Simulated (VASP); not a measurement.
# La2Cu3Ni (Pmm2) in VASP: single point with PBEsol

Aim: the single point of La2Cu3Ni with PBEsol.

Everything below comes from runs of VASP 6.6.1. Logs are shortened: lines on timing, memory, paths and dates and some standing lists are left out, and cuts for length are marked.

### 1 The cell of the first run

Symmetry: Pmm2, No. 25, orthorhombic system. The conventional cell has a = 3.781 Å, b = 4.212 Å, c = 7.321 Å, α = 90.00°, β = 90.00°, γ = 90.00°. Within 3.2 Å of Cu (site symmetry mm2) lie 3 Cu at 2.44 to 2.45 Å and 6 La at 3.11 to 3.14 Å. Cu (site symmetry mm2) has 2 Ni at 2.43 Å and 1 Cu at 2.45 Å and 6 La at 3.03 to 3.05 Å within 3.2 Å. Cu (site symmetry mm2) has 1 Ni at 2.43 Å and 2 Cu at 2.44 Å and 6 La at 3.10 to 3.16 Å within 3.2 Å. Within 4.4 Å of La (site symmetry mm2) lie 2 Ni at 3.02 Å and 10 Cu at 3.05 to 3.16 Å and 8 La at 3.78 to 4.35 Å. La (site symmetry mm2) has 8 Cu at 3.03 to 3.14 Å and 4 Ni at 3.06 Å and 8 La at 3.78 to 4.35 Å within 4.4 Å. Within 3.2 Å of Ni (site symmetry mm2) lie 3 Cu at 2.43 Å and 6 La at 3.02 to 3.06 Å.

### 2 Single point, PBEsol

The input, INCAR:

```
ALGO     = Fast           # electronic algorithm
EDIFF    = 1E-6           # SCF threshold, eV
ENCUT    = 520            # plane-wave cutoff, eV
GGA      = PS             # functional
ISIF     = 2              # what is computed and relaxed
ISMEAR   = 0              # smearing method
LASPH    = True           # aspherical terms in the spheres
LCHARG   = True           # write CHGCAR
LELF     = True           # ELF
LREAL    = False          # projectors in reciprocal space
LVHAR    = True         
LWAVE    = False          # write WAVECAR
NBANDS   = 42             # bands
NELM     = 80             # most SCF steps
PREC     = Accurate       # precision mode
SIGMA    = 0.05           # smearing width, eV
```

The input, KPOINTS:

```
k-points
0
Gamma
  8 8 4
```

The input, POSCAR:

```
La2Cu3Ni
1.0
    3.7805839485      0.0000000000      0.0000000000
    0.0000000000      4.2124274151      0.0000000000
    0.0000000000      0.0000000000      7.3208841660
Cu La Ni
3 2 1
Direct
    0.5000000000      0.0000000000      0.8335347060
    0.5000000000      0.0000000000      0.1675327674
    0.5000000000      0.5000000000      0.6642914266
    0.0000000000      0.5000000000      0.0109258805
    0.0000000000      0.0000000000      0.4912092133
    0.5000000000      0.5000000000      0.3325049963
```

Potentials or basis: VASP PAW PBE potentials, release 64 (Cu, La, Ni).

Run with:

```bash
> cat potpaw_PBE.64/Cu/POTCAR potpaw_PBE.64/La/POTCAR potpaw_PBE.64/Ni/POTCAR > POTCAR
> mpirun -np 1 vasp_std > vasp.out
```

OUTCAR:

```text
EDIFF = 1E-6
   ENCUT = 520
   GGA = PS
   ISIF = 2
   ISMEAR = 0
   LASPH = True
   LREAL = False
   NELM = 80
   PREC = Accurate

 ion  position               nearest neighbor table
   1  0.500  0.000  0.834-   3 2.44   3 2.44   2 2.45   4 3.11   4 3.11   4 3.11   4 3.11   5 3.14
                             5 3.14
   2  0.500  0.000  0.168-   6 2.43   6 2.43   1 2.45   5 3.03   5 3.03   4 3.05   4 3.05   4 3.05
                             4 3.05
   3  0.500  0.500  0.664-   6 2.43   1 2.44   1 2.44   5 3.10   5 3.10   5 3.10   5 3.10   4 3.16
                             4 3.16
   4  0.000  0.500  0.011-   6 3.02   6 3.02   2 3.05   2 3.05   2 3.05   2 3.05   1 3.11   1 3.11
                             1 3.11   1 3.11   3 3.16   3 3.16
   5  0.000  0.000  0.491-   2 3.03   2 3.03   6 3.06   6 3.06   6 3.06   6 3.06   3 3.10   3 3.10
                             3 3.10   3 3.10   1 3.14   1 3.14
   6  0.500  0.500  0.333-   2 2.43   2 2.43   3 2.43   4 3.02   4 3.02   5 3.06   5 3.06   5 3.06
                             5 3.06

  LATTYP: Found a simple orthorhombic cell.
 ALAT       =     3.7805839485
 B/A-ratio  =     1.1142266572
 C/A-ratio  =     1.9364426940

  Lattice vectors:

 A1 = (   3.7805839485,   0.0000000000,   0.0000000000)
 A2 = (   0.0000000000,   4.2124274151,   0.0000000000)
 A3 = (   0.0000000000,   0.0000000000,   7.3208841660)

Analysis of symmetry for initial positions (statically):
=====================================================================
 Subroutine PRICEL returns:
 Original cell was already a primitive cell.

 Routine SETGRP: Setting up the symmetry group for a
 simple orthorhombic supercell.

 Subroutine GETGRP returns: Found  4 space group operations
 (whereof  4 operations were pure point group operations)
 out of a pool of  8 trial point group operations.

The static configuration has the point symmetry C_2v.

Analysis of symmetry for dynamics (positions and initial velocities):
=====================================================================
 Subroutine PRICEL returns:
 Original cell was already a primitive cell.

 Routine SETGRP: Setting up the symmetry group for a
 simple orthorhombic supercell.

 Subroutine GETGRP returns: Found  4 space group operations
 (whereof  4 operations were pure point group operations)
 out of a pool of  8 trial point group operations.

The dynamic configuration has the point symmetry C_2v.

 Subroutine INISYM returns: Found  4 space group operations
 (whereof  4 operations are pure point group operations),
 and found     1 'primitive' translations

----------------------------------------------------------------------------------------

                                     Primitive cell

  volume of cell :     116.5883

  direct lattice vectors                    reciprocal lattice vectors
     3.780583948  0.000000000  0.000000000     0.264509402  0.000000000  0.000000000
     0.000000000  4.212427415  0.000000000     0.000000000  0.237392815  0.000000000
     0.000000000  0.000000000  7.320884166     0.000000000  0.000000000  0.136595523

  length of vectors
     3.780583948  4.212427415  7.320884166     0.264509402  0.237392815  0.136595523

  position of ions in fractional coordinates (direct lattice)
     0.500000000  0.000000000  0.833534706
     0.500000000  0.000000000  0.167532767
     0.500000000  0.500000000  0.664291427
     0.000000000  0.500000000  0.010925880
     0.000000000  0.000000000  0.491209213
     0.500000000  0.500000000  0.332504996

  ion indices of the primitive-cell ions
   primitive index   ion index
                 1           1
                 2           2
                 3           3
                 4           4
                 5           5
                 6           6

----------------------------------------------------------------------------------------

 KPOINTS: k-points

Automatic generation of k-mesh.
 Grid dimensions read from file:
 generate k-points for:    8    8    4

 Generating k-lattice:

  Cartesian coordinates                     Fractional coordinates (reciprocal lattice)
     0.033063675  0.000000000  0.000000000     0.125000000  0.000000000  0.000000000
     0.000000000  0.029674102  0.000000000     0.000000000  0.125000000  0.000000000
     0.000000000  0.000000000  0.034148881     0.000000000  0.000000000  0.250000000

  Length of vectors
     0.033063675  0.029674102  0.034148881

  Shift w.r.t. Gamma in fractional coordinates (k-lattice)
     0.000000000  0.000000000  0.000000000

 Subroutine IBZKPT returns following result:
 ===========================================

 Found     75 irreducible k-points:

 Following reciprocal coordinates:
            Coordinates               Weight
  0.000000  0.000000  0.000000      1.000000
  0.125000  0.000000  0.000000      2.000000
  0.250000  0.000000  0.000000      2.000000
  0.375000  0.000000  0.000000      2.000000
  0.500000  0.000000  0.000000      1.000000
  0.000000  0.125000  0.000000      2.000000
[... 16 lines left out ...]
  0.250000  0.500000  0.000000      2.000000
  0.375000  0.500000  0.000000      2.000000
 [... further k-points ...]
   k-points           NKPTS =     75   k-points in BZ     NKDIM =     75   number of bands    NBANDS=     42
   number of dos      NEDOS =    301   number of ions     NIONS =      6
   total plane-waves  NPLWV =  48384
   dimension x,y,z NGX =    28 NGY =   32 NGZ =   54
   dimension x,y,z NGXF=    56 NGYF=   64 NGZF=  108
   ions per type =               3   2   1
   NGX,Y,Z   is equivalent  to a cutoff of  12.31, 12.63, 12.26 a.u.
   NGXF,Y,Z  is equivalent  to a cutoff of  24.63, 25.26, 24.53 a.u.
 SYSTEM =  unknown system
   PREC   = accura    normal or accurate (medium, high low for compatibility)
   ISTART =      0    job   : 0-new  1-cont  2-samecut
   ICHARG =      2    charge: 1-file 2-atom 10-const
   ISPIN  =      1    spin polarized calculation?
   LNONCOLLINEAR =      F non collinear calculations
   LSORBIT =      F    spin-orbit coupling
   LASPH  =      T    aspherical Exc in radial PAW
   ENCUT  =  520.0 eV  38.22 Ry    6.18 a.u.   7.03  7.83 13.61*2*pi/ulx,y,z
   NELM   =     80;   NELMIN=  2; NELMDL= -5     # of ELM steps
   EDIFF  = 0.1E-05   stopping-criterion for ELM
   LREAL  =      F    real-space projection
   EDIFFG = 0.1E-04   stopping-criterion for IOM
   NSW    =      0    number of steps for IOM
   IBRION =     -1    ionic relax: 0-MD 1-quasi-New 2-CG
   NFREE  =      0    steps in history (QN), initial steepest desc. (CG)
   ISIF   =      2    stress and relaxation
   ISYM   =      2    0-nonsym 1-usesym 2-fastsym
   POTIM  = 0.5000    time-step for ionic-motion
   TEBEG  =    0.0;   TEEND  =   0.0 temperature during run
   PSTRESS=    0.0 pullay stress
   NELECT =      65.0000    total number of electrons
   NUPDOWN=      -1.0000    fix difference up-down
   EMIN   =  10.00;   EMAX   =-10.00  energy-range for DOS
   EFERMI =   0.00;   METHOD = LEGACY
   ISMEAR =     0;   SIGMA  =   0.05  broadening in eV -4-tet -1-fermi 0-gaus
   EFERMI_NEDOS =   21; number of points for ismear=-14 and -15
   IALGO  =     68    algorithm
   IMIX   =      4    mixing-type and parameters
     AMIX     =   0.40;   BMIX     =  1.00
     AMIX_MAG =   1.60;   BMIX_MAG =  1.00
  volume/ion in A,a.u.               =      19.43       131.13
  Fermi-wavevector in a.u.,A,eV,Ry     =   1.347393  2.546204 24.700946  1.815468
  Thomas-Fermi vector in A             =   2.475147
   LORBIT       =      0    0 simple, 1 ext, 2 COOP (PROOUT), +10 PAW based schemes
   GGA     = PS    functional components
   LHFCALC =     F    Hartree Fock is set to
   AEXX    =    0.0000 exact exchange contribution
   IVDW    =     0    specifies the selected vdW correction
   LEPSILON=     F    determine dielectric tensor
   LRPA    =     F    only Hartree local field effects (RPA)
 non-spin polarized calculation
 RMM-DIIS sequential band-by-band and
 Gauss-broadening in eV      SIGMA  =   0.05
  energy-cutoff  :      520.00
  volume of cell :      116.59
 maximum number of plane-waves:      3172
   NGX = 15   NGY = 15   NGZ = 27

 number of electron      65.0000000 magnetization

 Free energy of the ion-electron system (eV)
  ---------------------------------------------------
  ext. energy  EPLUGINS =         0.00000000
  ---------------------------------------------------
  free energy    TOTEN  =       -30.94468069 eV

  energy without entropy =      -30.94026837  energy(sigma->0) =      -30.94247453

 E-fermi :   8.0498     XC(G=0): -11.1653

 val. band max:        8.0470581310   @ k =   0.2500   0.1250   0.5000
 cond. band min:       8.0650365109   @ k =   0.0000   0.5000   0.0000
 fundamental gap:      0.0179783799
 Fermi energy:         8.0498141934

 k-point     1 :       0.0000    0.0000    0.0000
  band No.  band energies     occupation
      1     -24.3441      2.00000
      2     -24.2638      2.00000
      3      -8.4249      2.00000
      4      -8.0409      2.00000
      5      -7.9098      2.00000
      6      -7.8899      2.00000
[... 34 lines left out ...]
     41      10.6081      0.00000
     42      10.6806      0.00000

 k-point     2 :       0.1250    0.0000    0.0000
  band No.  band energies     occupation
      1     -24.3344      2.00000
      2     -24.2545      2.00000
      3      -8.4008      2.00000
      4      -8.0285      2.00000
      5      -7.9297      2.00000
      6      -7.8963      2.00000
[... 34 lines left out ...]
     41      10.3994      0.00000
     42      10.4906      0.00000

 k-point     3 :       0.2500    0.0000    0.0000
  band No.  band energies     occupation
      1     -24.3109      2.00000
      2     -24.2317      2.00000
      3      -8.3418      2.00000
      4      -8.2446      2.00000
      5      -8.1200      2.00000
      6      -7.9985      2.00000
[... 897 lines left out ...]
      4      -8.2158      2.00000
      5      -8.1625      2.00000
      6      -8.0962      2.00000
[... 34 lines left out ...]
     41      10.4746      0.00000
     42      10.5076      0.00000

 k-point    24 :       0.3750    0.5000    0.0000
  band No.  band energies     occupation
      1     -24.2656      2.00000
      2     -24.1961      2.00000
      3      -8.4303      2.00000
      4      -8.3619      2.00000
      5      -8.2617      2.00000
      6      -8.1579      2.00000
[... 34 lines left out ...]
     41      10.4647      0.00000
     42      10.6709      0.00000

 [... further k-points ...]

------------------------ aborting loop because EDIFF is reached ----------------------------------------

  FORCE on cell =-STRESS in cart. coord.  units (eV):
  Direction    XX          YY          ZZ          XY          YZ          ZX
  --------------------------------------------------------------------------------------
  -------------------------------------------------------------------------------------
  Total        0.0469311      0.2067636      0.2181558      0.0000000      0.0000000      0.0000000
  in kB        0.6449354      2.8413834      2.9979374      0.0000000      0.0000000      0.0000000
  external PRESSURE =       2.1614187 kB  Pullay stress =       0.0000000 kB

 VOLUME and BASIS-vectors are now :
 -----------------------------------------------------------------------------
  energy-cutoff  :      520.00
  volume of cell :      116.59
      direct lattice vectors                 reciprocal lattice vectors
     3.780583948  0.000000000  0.000000000     0.264509402  0.000000000  0.000000000
     0.000000000  4.212427415  0.000000000     0.000000000  0.237392815  0.000000000
     0.000000000  0.000000000  7.320884166     0.000000000  0.000000000  0.136595523

 POSITION                                       TOTAL-FORCE (eV/Angst)
 -----------------------------------------------------------------------------------
      1.89029      0.00000      6.10221         0.000000      0.000000      0.001711
      1.89029      0.00000      1.22649         0.000000      0.000000      0.006449
      1.89029      2.10621      4.86320         0.000000      0.000000     -0.003464
      0.00000      2.10621      0.07999         0.000000      0.000000      0.007957
      0.00000      0.00000      3.59609         0.000000      0.000000     -0.010778
      1.89029      2.10621      2.43423         0.000000      0.000000     -0.001875
 -----------------------------------------------------------------------------------
    total drift:                                0.000000      0.000000     -0.000862

  FREE ENERGIE OF THE ION-ELECTRON SYSTEM (eV)
  ---------------------------------------------------
  free  energy   TOTEN  =       -30.9446806945 eV

  energy  without entropy=      -30.9402683750  energy(sigma->0) =      -30.94247453
```

Run time: 56 min. Hardware: 1 thread of Intel Xeon 8259CL, shared host; peak memory 0.5 GiB.

What came out:

* Free energy: -30.9447 eV
* Pressure: 0.2 GPa
* Largest force: 0.011 eV/Å
* Band gap on the k mesh: zero (an odd number of electrons rules out a gap without spin polarisation)

Forces in eV/Å, atoms in the order of the input:
```
Cu   0.000  0.000  0.002
Cu   0.000  0.000  0.006
Cu   0.000  0.000 -0.003
La   0.000  0.000  0.008
La   0.000  0.000 -0.011
Ni   0.000  0.000 -0.002
```

Stress tensor (GPa, compression positive):
```
0.06 0.00 0.00
0.00 0.28 0.00
0.00 0.00 0.30
```

Caveat: the PAW data sets were made with another functional, which shifts forces and pressure a little; spin-orbit coupling is left out, which moves the levels of the heavy elements. Spin polarisation is off, so any magnetic state and its effect on volume and gap are missing.
